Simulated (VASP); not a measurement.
# Ta2Be17 (R-3m) in VASP: electric field gradients with PBE

Aim: the electric field gradients of Ta2Be17 with PBE.

Program: VASP 6.6.1. These are calculated values, not measurements. Logs are shortened: lines on timing, memory, paths and dates and some standing lists are left out, and cuts for length are marked.

**1. The structure**

It takes space group R-3m (No. 166, trigonal). Conventional cell: a = 7.355 Å, b = 7.355 Å, c = 10.702 Å, α = 90.00°, β = 90.00°, γ = 120.00°. Ta (site symmetry 3m) is surrounded by 19 Be at 2.58 to 2.82 Å. Around Be (site symmetry 3m) lie 13 Be at 2.12 to 2.42 Å. Around Be (site symmetry 2/m) lie 10 Be at 2.10 to 2.24 Å. Around Be (site symmetry 2) lie 8 Be at 2.10 to 2.24 Å. Around Be (site symmetry m) lie 9 Be at 2.10 to 2.32 Å.

The cell comes from a database or a generator and needn't be the stable form of this composition.

**2. Electric field gradients, PBE**

INCAR

```
  PREC = Accurate
  ENCUT = 520
  EDIFF = 1E-8
  ISMEAR = 0
  SIGMA = 0.001
  LREAL = Auto
  LASPH = T
  NELM = 100
  ALGO = Fast
  ISIF = 2
  LWAVE = F
  LCHARG = F
  GGA = PE
  LEFG = T
  NBANDS = 43
```

KPOINTS

```
regular mesh
0
Gamma
  6 6 6
```

POSCAR

```
Ta2Be17
1.0
    3.6774329680      2.1231669140      3.5671769500
   -3.6774329680      2.1231669140      3.5671769500
    0.0000000000     -4.2463338280      3.5671769500
Ta Be
2 17
Direct
    0.8403734800      0.8403734800      0.8403734800
    0.1596265200      0.1596265200      0.1596265200
    0.5990941000      0.5990941000      0.5990941000
    0.4009059000      0.4009059000      0.4009059000
    0.5000000000      0.5000000000      0.0000000000
    0.5000000000      0.0000000000      0.5000000000
    0.0000000000      0.5000000000      0.5000000000
    0.5000000000      0.2043011300      0.7956988700
    0.2043011300      0.7956988700      0.5000000000
    0.7956988700      0.5000000000      0.2043011300
    0.5000000000      0.7956988700      0.2043011300
    0.7956988700      0.2043011300      0.5000000000
    0.2043011300      0.5000000000      0.7956988700
    0.3389106300      0.8473545600      0.8473545600
    0.8473545600      0.8473545600      0.3389106300
    0.8473545600      0.3389106300      0.8473545600
    0.6610893700      0.1526454400      0.1526454400
    0.1526454400      0.1526454400      0.6610893700
    0.1526454400      0.6610893700      0.1526454400
```

Potentials or basis: VASP PAW PBE potentials, release 64 (Ta_pv, Be).

On the command line:

```
$ cat potpaw_PBE.64/Ta_pv/POTCAR potpaw_PBE.64/Be/POTCAR > POTCAR
$ mpirun -np 1 vasp_std > vasp.out
```

OUTCAR:

```text
PREC = Accurate
   ENCUT = 520
   EDIFF = 1E-8
   ISMEAR = 0
   LREAL = Auto
   LASPH = T
   NELM = 100
   ISIF = 2
   GGA = PE

 ion  position               nearest neighbor table
   1  0.840  0.840  0.840-   3 2.58  10 2.60  11 2.60   9 2.60  12 2.60   8 2.60  13 2.60  18 2.62
                            17 2.62  19 2.62  15 2.77  16 2.77  14 2.77  15 2.77  14 2.77  16 2.77
   2  0.160  0.160  0.160-   4 2.58   8 2.60  13 2.60  12 2.60   9 2.60  10 2.60  11 2.60  15 2.62
                            14 2.62  16 2.62  18 2.77  19 2.77  17 2.77  18 2.77  17 2.77  19 2.77
   3  0.599  0.599  0.599-   4 2.12   5 2.24   6 2.24   7 2.24  15 2.32  14 2.32  16 2.32   1 2.58

   4  0.401  0.401  0.401-   3 2.12   5 2.24   6 2.24   7 2.24  18 2.32  17 2.32  19 2.32   2 2.58

   5  0.500  0.500  0.000-   8 2.10  10 2.10  11 2.10  13 2.10  14 2.14  16 2.14  17 2.14  19 2.14
                             3 2.24   4 2.24   1 2.82   2 2.82
   6  0.500  0.000  0.500-   9 2.10  12 2.10  11 2.10   8 2.10  14 2.14  17 2.14  15 2.14  18 2.14
                             3 2.24   4 2.24   1 2.82   2 2.82
   7  0.000  0.500  0.500-   9 2.10  12 2.10  10 2.10  13 2.10  16 2.14  19 2.14  18 2.14  15 2.14
                             3 2.24   4 2.24   1 2.82   2 2.82
   8  0.500  0.204  0.796-   6 2.10   5 2.10  12 2.17  13 2.17  16 2.21  18 2.21  14 2.24  17 2.24
                             2 2.60   1 2.60
   9  0.204  0.796  0.500-   6 2.10   7 2.10  11 2.17  13 2.17  14 2.21  19 2.21  18 2.24  15 2.24
                             1 2.60   2 2.60
  10  0.796  0.500  0.204-   7 2.10   5 2.10  12 2.17  11 2.17  17 2.21  15 2.21  19 2.24  16 2.24
                             1 2.60   2 2.60
  11  0.500  0.796  0.204-   6 2.10   5 2.10   9 2.17  10 2.17  19 2.21  15 2.21  17 2.24  14 2.24
                             1 2.60   2 2.60
  12  0.796  0.204  0.500-   6 2.10   7 2.10   8 2.17  10 2.17  16 2.21  17 2.21  15 2.24  18 2.24
                             1 2.60   2 2.60
  13  0.204  0.500  0.796-   7 2.10   5 2.10   9 2.17   8 2.17  14 2.21  18 2.21  16 2.24  19 2.24
                             2 2.60   1 2.60
  14  0.339  0.847  0.847-  19 2.10  18 2.10   6 2.14   5 2.14   9 2.21  13 2.21   8 2.24  11 2.24
                             3 2.32   2 2.62   1 2.77   1 2.77
  15  0.847  0.847  0.339-  17 2.10  19 2.10   6 2.14   7 2.14  10 2.21  11 2.21   9 2.24  12 2.24
                             3 2.32   2 2.62   1 2.77   1 2.77
  16  0.847  0.339  0.847-  17 2.10  18 2.10   7 2.14   5 2.14  12 2.21   8 2.21  13 2.24  10 2.24
                             3 2.32   2 2.62   1 2.77   1 2.77
  17  0.661  0.153  0.153-  16 2.10  15 2.10   6 2.14   5 2.14  12 2.21  10 2.21  11 2.24   8 2.24
                             4 2.32   1 2.62   2 2.77   2 2.77
  18  0.153  0.153  0.661-  14 2.10  16 2.10   6 2.14   7 2.14   8 2.21  13 2.21  12 2.24   9 2.24
                             4 2.32   1 2.62   2 2.77   2 2.77
  19  0.153  0.661  0.153-  14 2.10  15 2.10   7 2.14   5 2.14   9 2.21  11 2.21  10 2.24  13 2.24
                             4 2.32   1 2.62   2 2.77   2 2.77

  LATTYP: Found a trigonal (rhomboedric) cell.
 ALAT       =     5.5458184582
 COS(alpha) =     0.1205964221

  Lattice vectors:

 A1 = (   3.6774329680,   2.1231669140,   3.5671769500)
 A2 = (  -3.6774329680,   2.1231669140,   3.5671769500)
 A3 = (   0.0000000000,  -4.2463338280,   3.5671769500)

Analysis of symmetry for initial positions (statically):
=====================================================================
 Subroutine PRICEL returns:
 Original cell was already a primitive cell.

 Routine SETGRP: Setting up the symmetry group for a
 trigonal (rhombohedral) supercell.

 Subroutine GETGRP returns: Found 12 space group operations
 (whereof 12 operations were pure point group operations)
 out of a pool of 12 trial point group operations.

The static configuration has the point symmetry D_3d.

Analysis of symmetry for dynamics (positions and initial velocities):
=====================================================================
 Subroutine PRICEL returns:
 Original cell was already a primitive cell.

 Routine SETGRP: Setting up the symmetry group for a
 trigonal (rhombohedral) supercell.

 Subroutine GETGRP returns: Found 12 space group operations
 (whereof 12 operations were pure point group operations)
 out of a pool of 12 trial point group operations.

The dynamic configuration has the point symmetry D_3d.

 Subroutine INISYM returns: Found 12 space group operations
 (whereof 12 operations are pure point group operations),
[... 148 lines left out ...]
   IMIX   =      4    mixing-type and parameters
     AMIX     =   0.40;   BMIX     =  1.00
     AMIX_MAG =   1.60;   BMIX_MAG =  1.00
  volume/ion in A,a.u.               =       8.80        59.35
  Fermi-wavevector in a.u.,A,eV,Ry     =   1.137110  2.148827 17.592601  1.293020
  Thomas-Fermi vector in A             =   2.273815
   LORBIT       =      0    0 simple, 1 ext, 2 COOP (PROOUT), +10 PAW based schemes
   GGA     = PE    functional components
   LHFCALC =     F    Hartree Fock is set to
   AEXX    =    0.0000 exact exchange contribution
   IVDW    =     0    specifies the selected vdW correction
   LEPSILON=     F    determine dielectric tensor
   LRPA    =     F    only Hartree local field effects (RPA)
 non-spin polarized calculation
 RMM-DIIS sequential band-by-band and
 Gauss-broadening in eV      SIGMA  =   0.00
  energy-cutoff  :      520.00
  volume of cell :      167.11
 maximum number of plane-waves:      4538
 NGX is ok and might be reduce to    42
   NGX = 21   NGY = 21   NGZ = 21

 number of electron      55.9999997 magnetization

 Free energy of the ion-electron system (eV)
  ---------------------------------------------------
  ext. energy  EPLUGINS =         0.00000000
  ---------------------------------------------------
  free energy    TOTEN  =       -91.11131610 eV

  energy without entropy =      -91.11131610  energy(sigma->0) =      -91.11131610

 E-fermi :   6.5037     XC(G=0): -11.1033

 val. band max:        6.4869362016   @ k =   0.5000   0.1667   0.0000
 cond. band min:       6.5108601046   @ k =  -0.1667   0.5000   0.1667
 fundamental gap:      0.0239239030
 Fermi energy:         6.5036874425

 k-point     1 :       0.0000    0.0000    0.0000
  band No.  band energies     occupation
      1     -27.9047      2.00000
      2     -27.8985      2.00000
      3     -27.8985      2.00000
      4     -27.8962      2.00000
      5     -27.8962      2.00000
      6     -27.8351      2.00000
[... 1021 lines left out ...]
     39      11.1356      0.00000
     40      11.5128      0.00000

 [... further k-points ...]

 [bands above 40 left out]

------------------------ aborting loop because EDIFF is reached ----------------------------------------

  FORCE on cell =-STRESS in cart. coord.  units (eV):
  Direction    XX          YY          ZZ          XY          YZ          ZX
  --------------------------------------------------------------------------------------
  -------------------------------------------------------------------------------------
  Total        0.4032116      0.4032116      0.1645639      0.0000000     -0.0000000      0.0000000
  in kB        3.8657944      3.8657944      1.5777582      0.0000000     -0.0000000      0.0000000
  external PRESSURE =       3.1031157 kB  Pullay stress =       0.0000000 kB

 VOLUME and BASIS-vectors are now :
 -----------------------------------------------------------------------------
  energy-cutoff  :      520.00
  volume of cell :      167.11
      direct lattice vectors                 reciprocal lattice vectors
     3.677432968  2.123166914  3.567176950     0.135964409  0.078499088  0.093444575
    -3.677432968  2.123166914  3.567176950    -0.135964409  0.078499088  0.093444575
     0.000000000 -4.246333828  3.567176950     0.000000000 -0.156998176  0.093444575

 POSITION                                       TOTAL-FORCE (eV/Angst)
 -----------------------------------------------------------------------------------
      0.00000      0.00000      8.99328        -0.000000      0.000000     -0.042343
      0.00000      0.00000      1.70825        -0.000000      0.000000      0.042343
      0.00000      0.00000      6.41122        -0.000000     -0.000000     -0.003661
      0.00000      0.00000      4.29031        -0.000000     -0.000000      0.003661
      0.00000      2.12317      3.56718        -0.000000     -0.000000      0.000000
      1.83872     -1.06158      3.56718        -0.000000     -0.000000      0.000000
[... 11 lines left out ...]
      0.00000     -2.15902      3.44725        -0.000000      0.016381      0.044279
     -1.86977      1.07951      3.44725         0.014186     -0.008190      0.044279
 -----------------------------------------------------------------------------------
    total drift:                               -0.000000      0.000000      0.000000

  FREE ENERGIE OF THE ION-ELECTRON SYSTEM (eV)
  ---------------------------------------------------
  free  energy   TOTEN  =       -91.1113160952 eV

  energy  without entropy=      -91.1113160952  energy(sigma->0) =      -91.11131610

 Electric field gradients (V/A^2)
---------------------------------------------------------------------
 ion       V_xx      V_yy      V_zz      V_xy      V_xz      V_yz
---------------------------------------------------------------------
   1     -10.486   -10.486    20.972     0.000     0.000    -0.000
   2     -10.486   -10.486    20.972     0.000    -0.000    -0.000
   3       1.244     1.244    -2.488     0.000     0.000    -0.000
   4       1.244     1.244    -2.488     0.000    -0.000    -0.000
   5      -1.013     1.683    -0.670     0.000    -0.000    -0.295
   6       1.009    -0.339    -0.670    -1.167    -0.255     0.147
[... 11 lines left out ...]
  18      -0.597    -0.606     1.203     0.000    -0.000     0.152
  19      -0.604    -0.599     1.203     0.004     0.132    -0.076
---------------------------------------------------------------------

 Electric field gradients after diagonalization (V/A^2)
 (convention: |V_zz| > |V_xx| > |V_yy|)
----------------------------------------------------------------------
 ion       V_xx      V_yy      V_zz     asymmetry (V_yy - V_xx)/ V_zz
----------------------------------------------------------------------
   1     -10.486   -10.486    20.972       0.000
   2     -10.486   -10.486    20.972       0.000
   3       1.244     1.244    -2.488       0.000
   4       1.244     1.244    -2.488       0.000
   5      -1.013    -0.706     1.719       0.178
   6      -1.013    -0.706     1.719       0.178
[... 11 lines left out ...]
  18      -0.619    -0.597     1.216       0.018
  19      -0.619    -0.597     1.216       0.018
----------------------------------------------------------------------

           NMR quadrupolar parameters

 Cq : quadrupolar parameter    Cq=e*Q*V_zz/h
 eta: asymmetry parameters     (V_yy - V_xx)/ V_zz
 Q  : nuclear electric quadrupole moment in mb (millibarn)
----------------------------------------------------------------------
 ion       Cq(MHz)       eta       Q (mb)
----------------------------------------------------------------------
   1       0.051       0.000       1.000
   2       0.051       0.000       1.000
   3      -0.006       0.000       1.000
   4      -0.006       0.000       1.000
   5       0.004       0.178       1.000
   6       0.004       0.178       1.000
[... 11 lines left out ...]
  18       0.003       0.018       1.000
  19       0.003       0.018       1.000
----------------------------------------------------------------------
```

Run time: 15 min. Hardware: 1 thread of Intel Xeon Platinum 8375C at 2.90GHz (Ice Lake), shared host; peak memory 0.35 GiB.

What came out:

* Free energy: -91.1113 eV
* Pressure: 0.3 GPa
* Largest force: 0.052 eV/Å
* Band gap on the k mesh: none (metal or under the smearing width)

Forces in eV/Å, atoms in the order of the input:
```
Ta   0.000  0.000 -0.042
Ta   0.000  0.000  0.042
Be   0.000  0.000 -0.004
Be   0.000  0.000  0.004
Be   0.000  0.000  0.000
Be   0.000  0.000  0.000
Be   0.000  0.000  0.000
Be  -0.026  0.045  0.000
Be   0.052  0.000  0.000
Be  -0.026 -0.045  0.000
Be   0.026 -0.045  0.000
Be  -0.052  0.000  0.000
Be   0.026  0.045  0.000
Be   0.014  0.008 -0.044
Be   0.000 -0.016 -0.044
Be  -0.014  0.008 -0.044
Be  -0.014 -0.008  0.044
Be   0.000  0.016  0.044
Be   0.014 -0.008  0.044
```

Levels at points of the mesh, in eV from the Fermi level:
```tsv
k point	band 26	band 27	band 28	band 29	band 30	band 31
(0.00, 0.00, 0.00)	-2.33	-0.27	-0.27	0.56	0.56	1.24
(0.50, 0.00, 0.00)	-1.43	-1.30	-1.01	-0.18	1.04	1.06
(0.50, 0.50, 0.00)	-1.47	0.20	0.37	0.65	0.66	0.75
(0.50, 0.50, 0.50)	-1.64	-1.64	1.14	1.14	2.04	2.04
```

Electric field gradients, principal values (V/Å²):
```csv
atom,Vxx,Vyy,Vzz
1 Ta,-10.486,-10.486,20.972
2 Ta,-10.486,-10.486,20.972
3 Be,1.244,1.244,-2.488
4 Be,1.244,1.244,-2.488
5 Be,-0.706,-1.013,1.719
6 Be,-0.706,-1.013,1.719
7 Be,-0.706,-1.013,1.719
8 Be,-0.302,-2.992,3.294
9 Be,-0.302,-2.992,3.294
10 Be,-0.302,-2.992,3.294
11 Be,-0.302,-2.992,3.294
12 Be,-0.302,-2.992,3.294
13 Be,-0.302,-2.992,3.294
14 Be,-0.597,-0.619,1.216
15 Be,-0.597,-0.619,1.216
16 Be,-0.597,-0.619,1.216
17 Be,-0.597,-0.619,1.216
18 Be,-0.597,-0.619,1.216
19 Be,-0.597,-0.619,1.216
```

The run has no spin-orbit coupling, so splittings on Ta are missing.
